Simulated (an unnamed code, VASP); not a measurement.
# BeH2 (Ibam): VASP beside the unnamed code, part 2 of 2

One calculation is typed for both programs; each brings its own data sets. How far apart do they land? The cell is taken from a series of runs on this material, whose earlier steps may have relaxed, scaled, displaced or heated it; both programs get it as it stands.

VASP 6.6.1 and the unnamed code.

So far. Step 2 (VASP: single point, PBEsol): The run ends at a pressure of 0.10 GPa, with forces up to 0.030 eV/Å.

### 3. The unnamed code: single point, PBEsol

Level of this step: the unnamed code beside VASP: Kohn-Sham DFT, plane waves, PBEsol (unnamed code).

The unnamed code runs on its default PAW (the set named soft_2) files.

The same cell, functional, mesh and smearing now go to the unnamed code.

Input file input.yaml:

```yaml
crystal:
  lattice:
    - [11.9799784523, 0.0, 0.0]
    - [3.9933261508, -8.7573595481, 7.5377721599]
    - [3.9933261508, -8.7573595481, -7.5377721599]
  atoms:
    - { symbol: Be, position: [0.1666666667, 0.125, 0.375] }
    - { symbol: Be, position: [0.1666666667, 0.375, 0.125] }
    - { symbol: Be, position: [0.2622729237, 0.4159532497, 0.4159532497] }
    - { symbol: Be, position: [0.1831227433, 0.1659532498, 0.1659532498] }
    - { symbol: Be, position: [0.15021059, 0.3340467503, 0.3340467503] }
    - { symbol: Be, position: [0.0710604097, 0.0840467502, 0.0840467502] }
    - { symbol: H, position: [0.2170285401, 0.3717730165, 0.217777665] }
    - { symbol: H, position: [0.2170285401, 0.217777665, 0.3717730165] }
    - { symbol: H, position: [0.0566043389, 0.467777665, 0.1217730165] }
    - { symbol: H, position: [0.2767289944, 0.3782269835, 0.032222335] }
    - { symbol: H, position: [0.3071268954, 0.1598645711, 0.1598645711] }
    - { symbol: H, position: [0.1463870098, 0.4098645711, 0.4098645711] }
    - { symbol: H, position: [0.0262064379, 0.3401354289, 0.3401354289] }
    - { symbol: H, position: [0.1869463236, 0.0901354289, 0.0901354289] }
    - { symbol: H, position: [0.0566043389, 0.1217730165, 0.467777665] }
    - { symbol: H, position: [0.2767289944, 0.032222335, 0.3782269835] }
    - { symbol: H, position: [0.1163047933, 0.282222335, 0.1282269835] }
    - { symbol: H, position: [0.1163047933, 0.1282269835, 0.282222335] }
    - { symbol: Be, position: [0.1666666667, 0.125, 0.875] }
    - { symbol: Be, position: [0.1666666667, 0.375, 0.625] }
    - { symbol: Be, position: [0.2622729237, 0.4159532497, 0.9159532498] }
    - { symbol: Be, position: [0.1831227433, 0.1659532498, 0.6659532498] }
    - { symbol: Be, position: [0.15021059, 0.3340467503, 0.8340467502] }
    - { symbol: Be, position: [0.0710604097, 0.0840467502, 0.5840467502] }
    - { symbol: H, position: [0.2170285401, 0.3717730165, 0.717777665] }
    - { symbol: H, position: [0.2170285401, 0.217777665, 0.8717730165] }
    - { symbol: H, position: [0.0566043389, 0.467777665, 0.6217730165] }
    - { symbol: H, position: [0.2767289944, 0.3782269835, 0.532222335] }
    - { symbol: H, position: [0.3071268954, 0.1598645711, 0.6598645711] }
    - { symbol: H, position: [0.1463870098, 0.4098645711, 0.9098645711] }
    - { symbol: H, position: [0.0262064379, 0.3401354289, 0.8401354289] }
    - { symbol: H, position: [0.1869463236, 0.0901354289, 0.5901354289] }
    - { symbol: H, position: [0.0566043389, 0.1217730165, 0.967777665] }
    - { symbol: H, position: [0.2767289944, 0.032222335, 0.8782269835] }
    - { symbol: H, position: [0.1163047933, 0.282222335, 0.6282269835] }
    - { symbol: H, position: [0.1163047933, 0.1282269835, 0.782222335] }
    - { symbol: Be, position: [0.1666666667, 0.625, 0.375] }
    - { symbol: Be, position: [0.1666666667, 0.875, 0.125] }
    - { symbol: Be, position: [0.2622729237, 0.9159532498, 0.4159532497] }
    - { symbol: Be, position: [0.1831227433, 0.6659532498, 0.1659532498] }
    - { symbol: Be, position: [0.15021059, 0.8340467502, 0.3340467503] }
    - { symbol: Be, position: [0.0710604097, 0.5840467502, 0.0840467502] }
    - { symbol: H, position: [0.2170285401, 0.8717730165, 0.217777665] }
    - { symbol: H, position: [0.2170285401, 0.717777665, 0.3717730165] }
    - { symbol: H, position: [0.0566043389, 0.967777665, 0.1217730165] }
    - { symbol: H, position: [0.2767289944, 0.8782269835, 0.032222335] }
    - { symbol: H, position: [0.3071268954, 0.6598645711, 0.1598645711] }
    - { symbol: H, position: [0.1463870098, 0.9098645711, 0.4098645711] }
    - { symbol: H, position: [0.0262064379, 0.8401354289, 0.3401354289] }
    - { symbol: H, position: [0.1869463236, 0.5901354289, 0.0901354289] }
    - { symbol: H, position: [0.0566043389, 0.6217730165, 0.467777665] }
    - { symbol: H, position: [0.2767289944, 0.532222335, 0.3782269835] }
    - { symbol: H, position: [0.1163047933, 0.782222335, 0.1282269835] }
    - { symbol: H, position: [0.1163047933, 0.6282269835, 0.282222335] }
    - { symbol: Be, position: [0.1666666667, 0.625, 0.875] }
    - { symbol: Be, position: [0.1666666667, 0.875, 0.625] }
    - { symbol: Be, position: [0.2622729237, 0.9159532498, 0.9159532498] }
    - { symbol: Be, position: [0.1831227433, 0.6659532498, 0.6659532498] }
    - { symbol: Be, position: [0.15021059, 0.8340467502, 0.8340467502] }
    - { symbol: Be, position: [0.0710604097, 0.5840467502, 0.5840467502] }
    - { symbol: H, position: [0.2170285401, 0.8717730165, 0.717777665] }
    - { symbol: H, position: [0.2170285401, 0.717777665, 0.8717730165] }
    - { symbol: H, position: [0.0566043389, 0.967777665, 0.6217730165] }
    - { symbol: H, position: [0.2767289944, 0.8782269835, 0.532222335] }
    - { symbol: H, position: [0.3071268954, 0.6598645711, 0.6598645711] }
    - { symbol: H, position: [0.1463870098, 0.9098645711, 0.9098645711] }
    - { symbol: H, position: [0.0262064379, 0.8401354289, 0.8401354289] }
[... 14 lines left out ...]
    - { symbol: H, position: [0.3899376722, 0.467777665, 0.1217730165] }
    - { symbol: H, position: [0.6100623278, 0.3782269835, 0.032222335] }
    - { symbol: H, position: [0.6404602288, 0.1598645711, 0.1598645711] }
    - { symbol: H, position: [0.4797203431, 0.4098645711, 0.4098645711] }
    - { symbol: H, position: [0.3595397712, 0.3401354289, 0.3401354289] }
    - { symbol: H, position: [0.5202796569, 0.0901354289, 0.0901354289] }
    - { symbol: H, position: [0.3899376722, 0.1217730165, 0.467777665] }
    - { symbol: H, position: [0.6100623278, 0.032222335, 0.3782269835] }
    - { symbol: H, position: [0.4496381266, 0.282222335, 0.1282269835] }
    - { symbol: H, position: [0.4496381266, 0.1282269835, 0.282222335] }
    - { symbol: Be, position: [0.5, 0.125, 0.875] }
    - { symbol: Be, position: [0.5, 0.375, 0.625] }
    - { symbol: Be, position: [0.595606257, 0.4159532497, 0.9159532498] }
    - { symbol: Be, position: [0.5164560767, 0.1659532498, 0.6659532498] }
    - { symbol: Be, position: [0.4835439233, 0.3340467503, 0.8340467502] }
    - { symbol: Be, position: [0.404393743, 0.0840467502, 0.5840467502] }
    - { symbol: H, position: [0.5503618734, 0.3717730165, 0.717777665] }
    - { symbol: H, position: [0.5503618734, 0.217777665, 0.8717730165] }
    - { symbol: H, position: [0.3899376722, 0.467777665, 0.6217730165] }
    - { symbol: H, position: [0.6100623278, 0.3782269835, 0.532222335] }
    - { symbol: H, position: [0.6404602288, 0.1598645711, 0.6598645711] }
    - { symbol: H, position: [0.4797203431, 0.4098645711, 0.9098645711] }
    - { symbol: H, position: [0.3595397712, 0.3401354289, 0.8401354289] }
    - { symbol: H, position: [0.5202796569, 0.0901354289, 0.5901354289] }
    - { symbol: H, position: [0.3899376722, 0.1217730165, 0.967777665] }
    - { symbol: H, position: [0.6100623278, 0.032222335, 0.8782269835] }
    - { symbol: H, position: [0.4496381266, 0.282222335, 0.6282269835] }
    - { symbol: H, position: [0.4496381266, 0.1282269835, 0.782222335] }
    - { symbol: Be, position: [0.5, 0.625, 0.375] }
    - { symbol: Be, position: [0.5, 0.875, 0.125] }
    - { symbol: Be, position: [0.595606257, 0.9159532498, 0.4159532497] }
    - { symbol: Be, position: [0.5164560767, 0.6659532498, 0.1659532498] }
    - { symbol: Be, position: [0.4835439233, 0.8340467502, 0.3340467503] }
    - { symbol: Be, position: [0.404393743, 0.5840467502, 0.0840467502] }
    - { symbol: H, position: [0.5503618734, 0.8717730165, 0.217777665] }
    - { symbol: H, position: [0.5503618734, 0.717777665, 0.3717730165] }
    - { symbol: H, position: [0.3899376722, 0.967777665, 0.1217730165] }
    - { symbol: H, position: [0.6100623278, 0.8782269835, 0.032222335] }
    - { symbol: H, position: [0.6404602288, 0.6598645711, 0.1598645711] }
    - { symbol: H, position: [0.4797203431, 0.9098645711, 0.4098645711] }
    - { symbol: H, position: [0.3595397712, 0.8401354289, 0.3401354289] }
    - { symbol: H, position: [0.5202796569, 0.5901354289, 0.0901354289] }
    - { symbol: H, position: [0.3899376722, 0.6217730165, 0.467777665] }
    - { symbol: H, position: [0.6100623278, 0.532222335, 0.3782269835] }
    - { symbol: H, position: [0.4496381266, 0.782222335, 0.1282269835] }
    - { symbol: H, position: [0.4496381266, 0.6282269835, 0.282222335] }
    - { symbol: Be, position: [0.5, 0.625, 0.875] }
    - { symbol: Be, position: [0.5, 0.875, 0.625] }
    - { symbol: Be, position: [0.595606257, 0.9159532498, 0.9159532498] }
    - { symbol: Be, position: [0.5164560767, 0.6659532498, 0.6659532498] }
    - { symbol: Be, position: [0.4835439233, 0.8340467502, 0.8340467502] }
    - { symbol: Be, position: [0.404393743, 0.5840467502, 0.5840467502] }
    - { symbol: H, position: [0.5503618734, 0.8717730165, 0.717777665] }
    - { symbol: H, position: [0.5503618734, 0.717777665, 0.8717730165] }
    - { symbol: H, position: [0.3899376722, 0.967777665, 0.6217730165] }
    - { symbol: H, position: [0.6100623278, 0.8782269835, 0.532222335] }
    - { symbol: H, position: [0.6404602288, 0.6598645711, 0.6598645711] }
    - { symbol: H, position: [0.4797203431, 0.9098645711, 0.9098645711] }
    - { symbol: H, position: [0.3595397712, 0.8401354289, 0.8401354289] }
    - { symbol: H, position: [0.5202796569, 0.5901354289, 0.5901354289] }
    - { symbol: H, position: [0.3899376722, 0.6217730165, 0.967777665] }
    - { symbol: H, position: [0.6100623278, 0.532222335, 0.8782269835] }
    - { symbol: H, position: [0.4496381266, 0.782222335, 0.6282269835] }
    - { symbol: H, position: [0.4496381266, 0.6282269835, 0.782222335] }
    - { symbol: Be, position: [0.8333333333, 0.125, 0.375] }
    - { symbol: Be, position: [0.8333333333, 0.375, 0.125] }
    - { symbol: Be, position: [0.9289395903, 0.4159532497, 0.4159532497] }
    - { symbol: Be, position: [0.84978941, 0.1659532498, 0.1659532498] }
    - { symbol: Be, position: [0.8168772567, 0.3340467503, 0.3340467503] }
    - { symbol: Be, position: [0.7377270763, 0.0840467502, 0.0840467502] }
    - { symbol: H, position: [0.8836952067, 0.3717730165, 0.217777665] }
    - { symbol: H, position: [0.8836952067, 0.217777665, 0.3717730165] }
    - { symbol: H, position: [0.7232710056, 0.467777665, 0.1217730165] }
    - { symbol: H, position: [0.9433956611, 0.3782269835, 0.032222335] }
    - { symbol: H, position: [0.9737935621, 0.1598645711, 0.1598645711] }
    - { symbol: H, position: [0.8130536764, 0.4098645711, 0.4098645711] }
    - { symbol: H, position: [0.6928731046, 0.3401354289, 0.3401354289] }
    - { symbol: H, position: [0.8536129902, 0.0901354289, 0.0901354289] }
    - { symbol: H, position: [0.7232710056, 0.1217730165, 0.467777665] }
    - { symbol: H, position: [0.9433956611, 0.032222335, 0.3782269835] }
    - { symbol: H, position: [0.7829714599, 0.282222335, 0.1282269835] }
    - { symbol: H, position: [0.7829714599, 0.1282269835, 0.282222335] }
    - { symbol: Be, position: [0.8333333333, 0.125, 0.875] }
    - { symbol: Be, position: [0.8333333333, 0.375, 0.625] }
    - { symbol: Be, position: [0.9289395903, 0.4159532497, 0.9159532498] }
    - { symbol: Be, position: [0.84978941, 0.1659532498, 0.6659532498] }
    - { symbol: Be, position: [0.8168772567, 0.3340467503, 0.8340467502] }
    - { symbol: Be, position: [0.7377270763, 0.0840467502, 0.5840467502] }
    - { symbol: H, position: [0.8836952067, 0.3717730165, 0.717777665] }
    - { symbol: H, position: [0.8836952067, 0.217777665, 0.8717730165] }
    - { symbol: H, position: [0.7232710056, 0.467777665, 0.6217730165] }
    - { symbol: H, position: [0.9433956611, 0.3782269835, 0.532222335] }
    - { symbol: H, position: [0.9737935621, 0.1598645711, 0.6598645711] }
    - { symbol: H, position: [0.8130536764, 0.4098645711, 0.9098645711] }
    - { symbol: H, position: [0.6928731046, 0.3401354289, 0.8401354289] }
    - { symbol: H, position: [0.8536129902, 0.0901354289, 0.5901354289] }
    - { symbol: H, position: [0.7232710056, 0.1217730165, 0.967777665] }
    - { symbol: H, position: [0.9433956611, 0.032222335, 0.8782269835] }
    - { symbol: H, position: [0.7829714599, 0.282222335, 0.6282269835] }
    - { symbol: H, position: [0.7829714599, 0.1282269835, 0.782222335] }
    - { symbol: Be, position: [0.8333333333, 0.625, 0.375] }
    - { symbol: Be, position: [0.8333333333, 0.875, 0.125] }
    - { symbol: Be, position: [0.9289395903, 0.9159532498, 0.4159532497] }
    - { symbol: Be, position: [0.84978941, 0.6659532498, 0.1659532498] }
    - { symbol: Be, position: [0.8168772567, 0.8340467502, 0.3340467503] }
    - { symbol: Be, position: [0.7377270763, 0.5840467502, 0.0840467502] }
    - { symbol: H, position: [0.8836952067, 0.8717730165, 0.217777665] }
    - { symbol: H, position: [0.8836952067, 0.717777665, 0.3717730165] }
    - { symbol: H, position: [0.7232710056, 0.967777665, 0.1217730165] }
    - { symbol: H, position: [0.9433956611, 0.8782269835, 0.032222335] }
    - { symbol: H, position: [0.9737935621, 0.6598645711, 0.1598645711] }
    - { symbol: H, position: [0.8130536764, 0.9098645711, 0.4098645711] }
    - { symbol: H, position: [0.6928731046, 0.8401354289, 0.3401354289] }
    - { symbol: H, position: [0.8536129902, 0.5901354289, 0.0901354289] }
    - { symbol: H, position: [0.7232710056, 0.6217730165, 0.467777665] }
    - { symbol: H, position: [0.9433956611, 0.532222335, 0.3782269835] }
    - { symbol: H, position: [0.7829714599, 0.782222335, 0.1282269835] }
    - { symbol: H, position: [0.7829714599, 0.6282269835, 0.282222335] }
    - { symbol: Be, position: [0.8333333333, 0.625, 0.875] }
    - { symbol: Be, position: [0.8333333333, 0.875, 0.625] }
    - { symbol: Be, position: [0.9289395903, 0.9159532498, 0.9159532498] }
    - { symbol: Be, position: [0.84978941, 0.6659532498, 0.6659532498] }
    - { symbol: Be, position: [0.8168772567, 0.8340467502, 0.8340467502] }
    - { symbol: Be, position: [0.7377270763, 0.5840467502, 0.5840467502] }
    - { symbol: H, position: [0.8836952067, 0.8717730165, 0.717777665] }
    - { symbol: H, position: [0.8836952067, 0.717777665, 0.8717730165] }
    - { symbol: H, position: [0.7232710056, 0.967777665, 0.6217730165] }
    - { symbol: H, position: [0.9433956611, 0.8782269835, 0.532222335] }
    - { symbol: H, position: [0.9737935621, 0.6598645711, 0.6598645711] }
    - { symbol: H, position: [0.8130536764, 0.9098645711, 0.9098645711] }
    - { symbol: H, position: [0.6928731046, 0.8401354289, 0.8401354289] }
    - { symbol: H, position: [0.8536129902, 0.5901354289, 0.5901354289] }
    - { symbol: H, position: [0.7232710056, 0.6217730165, 0.967777665] }
    - { symbol: H, position: [0.9433956611, 0.532222335, 0.8782269835] }
    - { symbol: H, position: [0.7829714599, 0.782222335, 0.6282269835] }
    - { symbol: H, position: [0.7829714599, 0.6282269835, 0.782222335] }
basis:
  ecutwfc: 420
  xc_grid: 2
hamiltonian:
  xc: pbesol
kpoints:
  mp_grid: { grid: [1, 1, 1] }
scf:
  occupations: { method: fermi_dirac, width: 0.01 }
  max_iter: 80
```

Run with:

```bash
$ dft run input.yaml --threads 4 --pin off --max-ram 7536MiB --backend cpu --events-out ev --progress --plain --runs-dir out
```

Numbers of over 12 decimals in the logs are rounded to 6 here.

The program printed:

```text
Engine: dft, x86_64-unknown-linux-gnu
Pseudopotentials: kind: paw
Pseudopotential: Be, paw, valence charge 2, recommended cutoff 420 eV (normal), Be.paw
Pseudopotential: H, paw, valence charge 1, recommended cutoff 420 eV (normal), H.paw
Functional definition: PBEsol
  exchange = pbesol_x
  correlation = pbesol_c
Crystal: 216 atoms, lattice volume = 1581.620 Å³
Basis set: ecut = 420 eV, 30935 PW (Γ), exchange–correlation on 162×180×180 points (8 copies of the dense FFT grid, shifted against one another)
Bands: 360, of which v1, the nominal top of the filled ones, is band 144 counted from 1 (143 counted from 0)
Symmetry: 48 space group operations
Space group: Ibam (ITA 72), of the structure as read, at distance tolerance 1.2e-4 Å
k-points: 1
Non-local potential: Be, projectors of the file, l = 0: 2, l = 1: 2, l = 2: 1
Non-local potential: H, projectors of the file, l = 0: 2, l = 1: 1
PAW form: soft (Blöchl's): semilocal exchange-correlation on the pseudo side does not see the compensation charge
PAW frozen core: Be, regenerated for the run's functional, and the local potential with it (the file was generated under x = pbe(κ = 0.804, μ = 0.219515), c = pbe(β = 0.066725))
PAW one-centre angular grid: Be, 110 points (default); XC on 64 Gauss nodes
PAW one-centre angular grid: H, 110 points (default); XC on 64 Gauss nodes
Initial density: superposition of atomic densities (neutral atoms: chi_scale 0, normalization atom), corrected by the library's trained network
Initial wavefunctions: pseudopotential atomic-orbital guess
Functional: x = pbesol(κ = 0.804, μ = 0.123457), c = pbesol(β = 0.046)
SCF iter   1: F=—  HF=-8765.932047 eV  |F-HF|=—  |Δ(HF+E_count)|=         —  Δρ=9.12e-3  dr2=8.63e-1  ethr=1.77e-3  ⟨swp⟩=9.0  Hψ=1915  notcnv=0  defer=59
preconditioner: auto → Resta (q_TF=auto, 2.054 Å⁻¹)  ε∞=2.7  [insulator: Δε(μ)=4.825 eV  Ē_g=11.982 eV  σ=0.010 eV  W_gap=1.00  n_scr=228 (ndim 8)  ℏωp=15.8 eV  f_vac=0.000  D(μ)=0.00/eV (n_scr^D=0)  ε∞_Penn≈2.7]
SCF iter   2: F=—  HF=-8765.769253 eV  |F-HF|=—  |Δ(HF+E_count)|=   1.63e-1  Δρ=4.32e-3  dr2=2.17e-1  ethr=3.00e-4  ⟨swp⟩=1.0  Hψ=414  notcnv=0  defer=115
SCF iter   3: F=—  HF=-8765.736832 eV  |F-HF|=—  |Δ(HF+E_count)|=   3.24e-2  Δρ=3.55e-4  dr2=2.51e-3  ethr=7.52e-5  ⟨swp⟩=3.0  Hψ=300  notcnv=0  defer=16
automatic band count: iteration 3 solves 166 bands in place of 360: the levels show a gap, and the empty bands left out lie too high to hold charge; the band table lists the bands solved (type scf.n_extra_bands for more)
SCF iter   4: F=—  HF=-8765.739829 eV  |F-HF|=—  |Δ(HF+E_count)|=   3.00e-3  Δρ=5.43e-5  dr2=6.34e-5  ethr=8.70e-7  ⟨swp⟩=2.0  Hψ=300  notcnv=0  defer=16
SCF iter   5: F=—  HF=-8765.740391 eV  |F-HF|=—  |Δ(HF+E_count)|=   5.61e-4  Δρ=7.39e-6  dr2=8.99e-7  ethr=3.47e-10  ⟨swp⟩=1.0  Hψ=464  notcnv=0
SCF iter   6: F=-8765.740392 eV  HF=-8765.740392 eV  |F-HF|=5.96e-9  |Δ(HF+E_count)|=   1.36e-6  Δρ=1.34e-6  dr2=4.34e-8  ethr=3.12e-10  ⟨swp⟩=1.0  Hψ=464  notcnv=0
SCF 1 converged in 6 iterations: F = -8765.740392 eV  dr2 = 4.34e-8
  greatest PAW one-centre occupation: 0.373 electrons in one spin orbital (limit 2), on the Be atom at site 198 (counted from 0), in its partial waves of l = 0
SCF converged after 6 iterations
Free energy (F): -8765.740392 eV
Harris-Foulkes:  -8765.740392 eV  (|F-HF|=5.96e-9)
Internal energy: -8765.740392 eV  (E = F + TS)
E sigma→0 (E₀):  -8765.740392 eV
Fermi energy:    1.472609 eV
--- Per-component energies (eV) ---
  E_band       = -1002.194798
  E_kinetic    = 3408.504038
  E_local      = -3051.052445  (includes V_loc(G=0)·N_el)
  E_nonlocal   = 554.292891
  E_hartree    = 692.827989
  E_xc         = -2647.861091
  E_vxc        = -3106.378799  (∫ρ·V_xc dr)
  E_paw        = -4195.145607  (= ΣΔE_a)
  E_vpaw       = -193.026727  (= ΣTr[D̂ρ^β])
  E_aug_tail   = -0.187357  (compensation charges beyond the density's cutoff)
  E_ewald      = -3527.805067
  E_core_change = 0.686256  (= ΣΔE_core)
  E_smearing   = -0.000000  (= −TS)
  E_closure    = 0.000000  (closes the sum)
  Σ components = -8765.740392   (vs F -8765.740392, Δ=0.00e0)
```

Wall time 6.8 s (4 threads of Intel Xeon Platinum 8488C (Sapphire Rapids), shared host); peak memory 1.9 GiB.

### 4. Comparison

Known differences besides the potentials themselves: the cutoff is 420 eV in the unnamed code and 520 eV in VASP (PREC = Accurate, projectors in real space); the unnamed code makes its cores anew for this functional, VASP keeps those of its PBE data sets. Total energies have different zeros and are not compared.

Compared:

```
              quantity  unnamed  VASP  difference
gap on the k mesh (eV)   4.874  4.867      +0.007
```

A gap on the mesh is an upper bound, since the band edges may lie between its points.

### 5. Results

* difference in gap on the k mesh (single point, PBEsol): 0.0066 eV

The difference in gap on the k mesh is 0.0066 eV (single point, PBEsol), within the 0.08 eV picked in this series as the mark of a large difference. Such differences can come from data sets, numerical settings and the points named under the comparisons, not from the functional's error against experiment.

[Lines on the potential files, build, host, timing and source positions are cut from VASP's logs without a mark.]

[Logs are printed without paths, hosts, clocks, repeated set-up lines and the standing remarks that a program may print on its own settings, such as how far it seeks lower states.]

[Hosts, paths, dates, database ids (printed as entryN), source tags and the programs' standing remarks are cut or masked in the printed files.]

[VASP runs that did not converge can be left out without a line of their own.]
